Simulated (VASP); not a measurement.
# LaAg in VASP: further runs, part 2 of 2

VASP 6.6.1.

### 4 Single point, PBEsol

This run uses another cell than the first one, of 20.06 Å³/atom, 0.862 times its volume.

INCAR reads:

```
SYSTEM = LaAg
PREC = Accurate
ENCUT = 500
EDIFF = 1E-6
ISMEAR = 0
SIGMA = 0.05
LREAL = .False.
LASPH = .True.
NELM = 200
ALGO = Normal
ISIF = 2
LWAVE = .False.
LCHARG = .True.
GGA = PS
LELF = .True.
LVHAR = .True.
NBANDS = 18
GGA_COMPAT = .False.
LMAXMIX = 6
```

KPOINTS reads:

```
Automatic mesh
0
Gamma
  5 5 5
  0 0 0
```

POSCAR reads:

```
LaAg
1.0
    3.4211099157      0.0000000000      0.0000000000
    0.0000000000      3.4211099157      0.0000000000
    0.0000000000      0.0000000000      3.4271886524
La Ag
1 1
Direct
    0.5000000000      0.5000000000      0.5000000000
    0.0000000000      0.0000000000      0.0000000000
```

Potentials or basis: VASP PAW PBE potentials, release 64 (La, Ag).

The run is started by

```
cat potpaw_PBE.64/La/POTCAR potpaw_PBE.64/Ag/POTCAR > POTCAR
mpirun -np 1 vasp_std > vasp.out
```

OUTCAR:

```text
SYSTEM = LaAg
   PREC = Accurate
   ENCUT = 500
   EDIFF = 1E-6
   ISMEAR = 0
   LREAL = .False.
   LASPH = .True.
   NELM = 200
   ISIF = 2
   GGA = PS

 ion  position               nearest neighbor table
   1  0.500  0.500  0.500-   2 2.96   2 2.96   2 2.96   2 2.96   2 2.96   2 2.96   2 2.96   2 2.96

   2  0.000  0.000  0.000-   1 2.96   1 2.96   1 2.96   1 2.96   1 2.96   1 2.96   1 2.96   1 2.96

  LATTYP: Found a simple tetragonal cell.
 ALAT       =     3.4211099157
 C/A-ratio  =     1.0017768317

  Lattice vectors:

 A1 = (   3.4211099157,   0.0000000000,   0.0000000000)
 A2 = (   0.0000000000,   3.4211099157,   0.0000000000)
 A3 = (   0.0000000000,   0.0000000000,   3.4271886524)

Analysis of symmetry for initial positions (statically):
=====================================================================
 Subroutine PRICEL returns:
 Original cell was already a primitive cell.

 Routine SETGRP: Setting up the symmetry group for a
 simple tetragonal supercell.

 Subroutine GETGRP returns: Found 16 space group operations
 (whereof 16 operations were pure point group operations)
 out of a pool of 16 trial point group operations.

The static configuration has the point symmetry D_4h.

Analysis of symmetry for dynamics (positions and initial velocities):
=====================================================================
 Subroutine PRICEL returns:
 Original cell was already a primitive cell.

 Routine SETGRP: Setting up the symmetry group for a
 simple tetragonal supercell.

 Subroutine GETGRP returns: Found 16 space group operations
 (whereof 16 operations were pure point group operations)
 out of a pool of 16 trial point group operations.

The dynamic configuration has the point symmetry D_4h.

 Subroutine INISYM returns: Found 16 space group operations
 (whereof 16 operations are pure point group operations),
 and found     1 'primitive' translations

----------------------------------------------------------------------------------------

                                     Primitive cell

  volume of cell :      40.1118

  direct lattice vectors                    reciprocal lattice vectors
     3.421109916  0.000000000  0.000000000     0.292302798  0.000000000  0.000000000
     0.000000000  3.421109916  0.000000000     0.000000000  0.292302798  0.000000000
     0.000000000  0.000000000  3.427188652     0.000000000  0.000000000  0.291784346

  length of vectors
     3.421109916  3.421109916  3.427188652     0.292302798  0.292302798  0.291784346

  position of ions in fractional coordinates (direct lattice)
     0.500000000  0.500000000  0.500000000
     0.000000000  0.000000000  0.000000000

  ion indices of the primitive-cell ions
   primitive index   ion index
                 1           1
                 2           2

----------------------------------------------------------------------------------------

 KPOINTS: Automatic mesh

Automatic generation of k-mesh.
 Grid dimensions read from file:
 generate k-points for:    5    5    5

 Generating k-lattice:

  Cartesian coordinates                     Fractional coordinates (reciprocal lattice)
     0.058460560  0.000000000  0.000000000     0.200000000  0.000000000  0.000000000
     0.000000000  0.058460560  0.000000000     0.000000000  0.200000000  0.000000000
     0.000000000  0.000000000  0.058356869     0.000000000  0.000000000  0.200000000

  Length of vectors
     0.058460560  0.058460560  0.058356869

  Shift w.r.t. Gamma in fractional coordinates (k-lattice)
     0.000000000  0.000000000  0.000000000

 Subroutine IBZKPT returns following result:
 ===========================================

 Found     18 irreducible k-points:

 Following reciprocal coordinates:
            Coordinates               Weight
  0.000000  0.000000  0.000000      1.000000
  0.200000  0.000000  0.000000      4.000000
  0.400000  0.000000  0.000000      4.000000
  0.200000  0.200000  0.000000      4.000000
  0.400000  0.200000  0.000000      8.000000
  0.400000  0.400000  0.000000      4.000000
[... 10 lines left out ...]
  0.400000  0.200000  0.400000     16.000000
  0.400000  0.400000  0.400000      8.000000
   k-points           NKPTS =     18   k-points in BZ     NKDIM =     18   number of bands    NBANDS=     18
   number of dos      NEDOS =    301   number of ions     NIONS =      2
   total plane-waves  NPLWV =  21952
   dimension x,y,z NGX =    28 NGY =   28 NGZ =   28
   dimension x,y,z NGXF=    56 NGYF=   56 NGZF=   56
   ions per type =               1   1
   NGX,Y,Z   is equivalent  to a cutoff of  13.61, 13.61, 13.58 a.u.
   NGXF,Y,Z  is equivalent  to a cutoff of  27.21, 27.21, 27.16 a.u.
 SYSTEM =  LaAg
   PREC   = accura    normal or accurate (medium, high low for compatibility)
   ISTART =      0    job   : 0-new  1-cont  2-samecut
   ICHARG =      2    charge: 1-file 2-atom 10-const
   ISPIN  =      1    spin polarized calculation?
   LNONCOLLINEAR =      F non collinear calculations
   LSORBIT =      F    spin-orbit coupling
   LASPH  =      T    aspherical Exc in radial PAW
   ENCUT  =  500.0 eV  36.75 Ry    6.06 a.u.   6.24  6.24  6.25*2*pi/ulx,y,z
   NELM   =    200;   NELMIN=  2; NELMDL= -5     # of ELM steps
   EDIFF  = 0.1E-05   stopping-criterion for ELM
   LREAL  =      F    real-space projection
   EDIFFG = 0.1E-04   stopping-criterion for IOM
   NSW    =      0    number of steps for IOM
   IBRION =     -1    ionic relax: 0-MD 1-quasi-New 2-CG
   NFREE  =      0    steps in history (QN), initial steepest desc. (CG)
   ISIF   =      2    stress and relaxation
   ISYM   =      2    0-nonsym 1-usesym 2-fastsym
   POTIM  = 0.5000    time-step for ionic-motion
   TEBEG  =    0.0;   TEEND  =   0.0 temperature during run
   PSTRESS=    0.0 pullay stress
   NELECT =      22.0000    total number of electrons
   NUPDOWN=      -1.0000    fix difference up-down
   EMIN   =  10.00;   EMAX   =-10.00  energy-range for DOS
   EFERMI =   0.00;   METHOD = LEGACY
   ISMEAR =     0;   SIGMA  =   0.05  broadening in eV -4-tet -1-fermi 0-gaus
   EFERMI_NEDOS =   21; number of points for ismear=-14 and -15
   IALGO  =     38    algorithm
   IMIX   =      4    mixing-type and parameters
     AMIX     =   0.40;   BMIX     =  1.00
     AMIX_MAG =   1.60;   BMIX_MAG =  1.00
  volume/ion in A,a.u.               =      20.06       135.34
  Fermi-wavevector in a.u.,A,eV,Ry     =   1.340062  2.532351 24.432898  1.795767
  Thomas-Fermi vector in A             =   2.468405
   LORBIT       =      0    0 simple, 1 ext, 2 COOP (PROOUT), +10 PAW based schemes
   GGA     = PS    functional components
   LHFCALC =     F    Hartree Fock is set to
   AEXX    =    0.0000 exact exchange contribution
   IVDW    =     0    specifies the selected vdW correction
   LEPSILON=     F    determine dielectric tensor
   LRPA    =     F    only Hartree local field effects (RPA)
 non-spin polarized calculation
 Gauss-broadening in eV      SIGMA  =   0.05
  energy-cutoff  :      500.00
  volume of cell :       40.11
 maximum number of plane-waves:      1029
 NGX is ok and might be reduce to    28
   NGX = 13   NGY = 13   NGZ = 13

 number of electron      22.0000006 magnetization

 Free energy of the ion-electron system (eV)
  ---------------------------------------------------
  ext. energy  EPLUGINS =         0.00000000
  ---------------------------------------------------
  free energy    TOTEN  =        -8.15396126 eV

  energy without entropy =       -8.15003879  energy(sigma->0) =       -8.15200002

 E-fermi :  11.8414     XC(G=0): -12.0785

 val. band max:       11.8139748244   @ k =   0.4000   0.4000   0.2000
 cond. band min:      12.0101620147   @ k =   0.4000   0.2000   0.2000
 fundamental gap:      0.1961871903
 Fermi energy:        11.8414392213

 k-point     1 :       0.0000    0.0000    0.0000
  band No.  band energies     occupation
      1     -20.7702      2.00000
      2      -3.8317      2.00000
      3      -3.8210      2.00000
      4      -3.8210      2.00000
      5       5.0226      2.00000
      6       5.0244      2.00000
[... 10 lines left out ...]
     17      14.3027      0.00000
     18      14.3027      0.00000
[... 337 lines left out ...]
 k-point    18 :       0.4000    0.4000    0.4000
  band No.  band energies     occupation
      1     -20.2437      2.00000
      2      -5.0546      2.00000
      3      -5.0492      2.00000
      4      -5.0324      2.00000
      5       5.9980      2.00000
      6       6.3207      2.00000
[... 10 lines left out ...]
     17      14.7686      0.00000
     18      14.8394      0.00000

------------------------ aborting loop because EDIFF is reached ----------------------------------------

  FORCE on cell =-STRESS in cart. coord.  units (eV):
  Direction    XX          YY          ZZ          XY          YZ          ZX
  --------------------------------------------------------------------------------------
  -------------------------------------------------------------------------------------
  Total        7.5152843      7.5152843      7.5105871      0.0000000      0.0000000     -0.0000000
  in kB      300.1815059    300.1815059    299.9938843      0.0000000      0.0000000     -0.0000000
  external PRESSURE =     300.1189654 kB  Pullay stress =       0.0000000 kB

 VOLUME and BASIS-vectors are now :
 -----------------------------------------------------------------------------
  energy-cutoff  :      500.00
  volume of cell :       40.11
      direct lattice vectors                 reciprocal lattice vectors
     3.421109916  0.000000000  0.000000000     0.292302798  0.000000000  0.000000000
     0.000000000  3.421109916  0.000000000     0.000000000  0.292302798  0.000000000
     0.000000000  0.000000000  3.427188652     0.000000000  0.000000000  0.291784346

 POSITION                                       TOTAL-FORCE (eV/Angst)
 -----------------------------------------------------------------------------------
      1.71055      1.71055      1.71359         0.000000      0.000000      0.000000
      0.00000      0.00000      0.00000         0.000000      0.000000      0.000000
 -----------------------------------------------------------------------------------
    total drift:                               -0.000000      0.000000      0.000000

  FREE ENERGIE OF THE ION-ELECTRON SYSTEM (eV)
  ---------------------------------------------------
  free  energy   TOTEN  =        -8.1539612556 eV

  energy  without entropy=       -8.1500387912  energy(sigma->0) =       -8.15200002
```

It took 17 s on 1 thread of Intel Xeon Platinum 8559C (Emerald Rapids), shared host; peak memory 0.17 GiB.

Results:

| Property | Result |
| --- | --- |
| Free energy | -8.1540 eV |
| Pressure | 30.0 GPa |
| Band gap on the k mesh | zero (band 11 reaches 12.79 eV, above the bottom of band 12 at 9.94 eV) |

Caveat: the k points lie up to 0.37 Å⁻¹ apart; the PAW data sets were made with another functional, which shifts forces and pressure a little; spin-orbit coupling is left out, which moves the levels of the heavy elements.

### 5 Single point, PBEsol

This run uses another cell than the first one, of 21.39 Å³/atom, 0.919 times its volume.

INCAR reads:

```
SYSTEM = LaAg
PREC = Accurate
ENCUT = 500
EDIFF = 1E-6
ISMEAR = 0
SIGMA = 0.05
LREAL = .FALSE.
LASPH = .TRUE.
NELM = 200
ALGO = Normal
ISIF = 2
LWAVE = .FALSE.
LCHARG = .FALSE.
GGA = PS
NBANDS = 18
GGA_COMPAT = .FALSE.
LMAXMIX = 6
```

KPOINTS reads:

```
regular mesh
0
G
  5 5 5
  0 0 0
```

POSCAR reads:

```
LaAg
1.0
    3.4961623087      0.0000000000      0.0000000000
    0.0000000000      3.4961623087      0.0000000000
    0.0000000000      0.0000000000      3.5000121494
La Ag
1 1
Direct
    0.5000000000      0.5000000000      0.5000000000
    0.0000000000      0.0000000000      0.0000000000
```

Potentials or basis: VASP PAW PBE potentials, release 64 (La, Ag).

The run is started by

```
cat potpaw_PBE.64/La/POTCAR potpaw_PBE.64/Ag/POTCAR > POTCAR
mpirun -np 1 vasp_std > vasp.out
```

OUTCAR:

```text
SYSTEM = LaAg
   PREC = Accurate
   ENCUT = 500
   EDIFF = 1E-6
   ISMEAR = 0
   LREAL = .FALSE.
   LASPH = .TRUE.
   NELM = 200
   ISIF = 2
   GGA = PS

 ion  position               nearest neighbor table
   1  0.500  0.500  0.500-   2 3.03   2 3.03   2 3.03   2 3.03   2 3.03   2 3.03   2 3.03   2 3.03

   2  0.000  0.000  0.000-   1 3.03   1 3.03   1 3.03   1 3.03   1 3.03   1 3.03   1 3.03   1 3.03

  LATTYP: Found a simple tetragonal cell.
 ALAT       =     3.4961623087
 C/A-ratio  =     1.0011011619

  Lattice vectors:

[... 558 lines left out ...]

  FORCE on cell =-STRESS in cart. coord.  units (eV):
  Direction    XX          YY          ZZ          XY          YZ          ZX
  --------------------------------------------------------------------------------------
  -------------------------------------------------------------------------------------
  Total        5.3425623      5.3425623      5.3391245      0.0000000      0.0000000      0.0000000
  in kB      200.0817377    200.0817377    199.9529900      0.0000000      0.0000000      0.0000000
  external PRESSURE =     200.0388218 kB  Pullay stress =       0.0000000 kB

 VOLUME and BASIS-vectors are now :
 -----------------------------------------------------------------------------
  energy-cutoff  :      500.00
  volume of cell :       42.78
      direct lattice vectors                 reciprocal lattice vectors
     3.496162309  0.000000000  0.000000000     0.286027911  0.000000000  0.000000000
     0.000000000  3.496162309  0.000000000     0.000000000  0.286027911  0.000000000
     0.000000000  0.000000000  3.500012149     0.000000000  0.000000000  0.285713294

 POSITION                                       TOTAL-FORCE (eV/Angst)
 -----------------------------------------------------------------------------------
      1.74808      1.74808      1.75001         0.000000      0.000000      0.000000
      0.00000      0.00000      0.00000         0.000000      0.000000      0.000000
 -----------------------------------------------------------------------------------
    total drift:                               -0.000000      0.000000      0.000000

  FREE ENERGIE OF THE ION-ELECTRON SYSTEM (eV)
  ---------------------------------------------------
  free  energy   TOTEN  =        -8.5659611999 eV

  energy  without entropy=       -8.5617233914  energy(sigma->0) =       -8.56384230
```

OSZICAR:

```text
N       E                     dE             d eps       ncg     rms          rms(c)
DAV:   1     0.156249902113E+03    0.15625E+03   -0.89019E+03   728   0.183E+03
DAV:   2     0.954891591359E+01   -0.14670E+03   -0.13626E+03   754   0.255E+02
DAV:   3    -0.918582394157E+01   -0.18735E+02   -0.17426E+02  1034   0.109E+02
DAV:   4    -0.100514731689E+02   -0.86565E+00   -0.85633E+00  1124   0.229E+01
DAV:   5    -0.100889046169E+02   -0.37431E-01   -0.37418E-01   994   0.332E+00    0.912E+00
DAV:   6    -0.883004407295E+01    0.12589E+01   -0.15873E+01  1106   0.350E+01    0.564E+00
DAV:   7    -0.860056500082E+01    0.22948E+00   -0.15196E+00  1060   0.109E+01    0.207E+00
DAV:   8    -0.857427727003E+01    0.26288E-01   -0.20615E-01  1158   0.346E+00    0.715E-01
DAV:   9    -0.856649831162E+01    0.77790E-02   -0.22435E-02  1048   0.131E+00    0.185E-01
DAV:  10    -0.856594887760E+01    0.54943E-03   -0.23519E-03  1182   0.415E-01    0.180E-02
DAV:  11    -0.856596092137E+01   -0.12044E-04   -0.72235E-05  1084   0.661E-02    0.125E-02
DAV:  12    -0.856596119986E+01   -0.27849E-06   -0.72853E-06  1080   0.239E-02
   1 F= -.85659612E+01 E0= -.85638423E+01  d E =-.423781E-02
```

Wall time 15 s (1 thread of Intel Xeon Platinum 8559C (Emerald Rapids), shared host); peak memory 0.17 GiB.

Results:

```yaml
Free_energy: -8.5660 eV
Pressure: 20.0 GPa
Band_gap_on_the_k_mesh: zero (band 11 reaches 11.79 eV, above the bottom of band 12 at 9.19 eV)
```

Caveat: the PAW data sets were made with another functional, which shifts forces and pressure a little; spin-orbit coupling is left out, which moves the levels of the heavy elements.

### 6 Overview

```csv
cell,gap on the mesh (eV),pressure (GPa)
"a = 3.597 Å, 2 atoms",none,9.9
"a = 3.752 Å, 2 atoms",none,0.0
"a = 3.421, b = 3.421, c = 3.427 Å, 2 atoms",none,30.0
"a = 3.496, b = 3.496, c = 3.500 Å, 2 atoms",none,20.0
```

Alike in all rows: task single point; level PBEsol; potentials or basis VASP PAW PBE potentials, release 64 (La, Ag); no spin polarisation; k mesh 5 × 5 × 5; cutoff (eV) 500; smearing gaussian 0.05 eV.

Caveats: some runs use coarse meshes; the PAW data sets were made with another functional, which shifts forces and pressure a little; spin-orbit coupling is left out, which moves the levels of the heavy elements.

Total energies depend on the potentials used, so only differences within one code and one set of settings carry meaning.
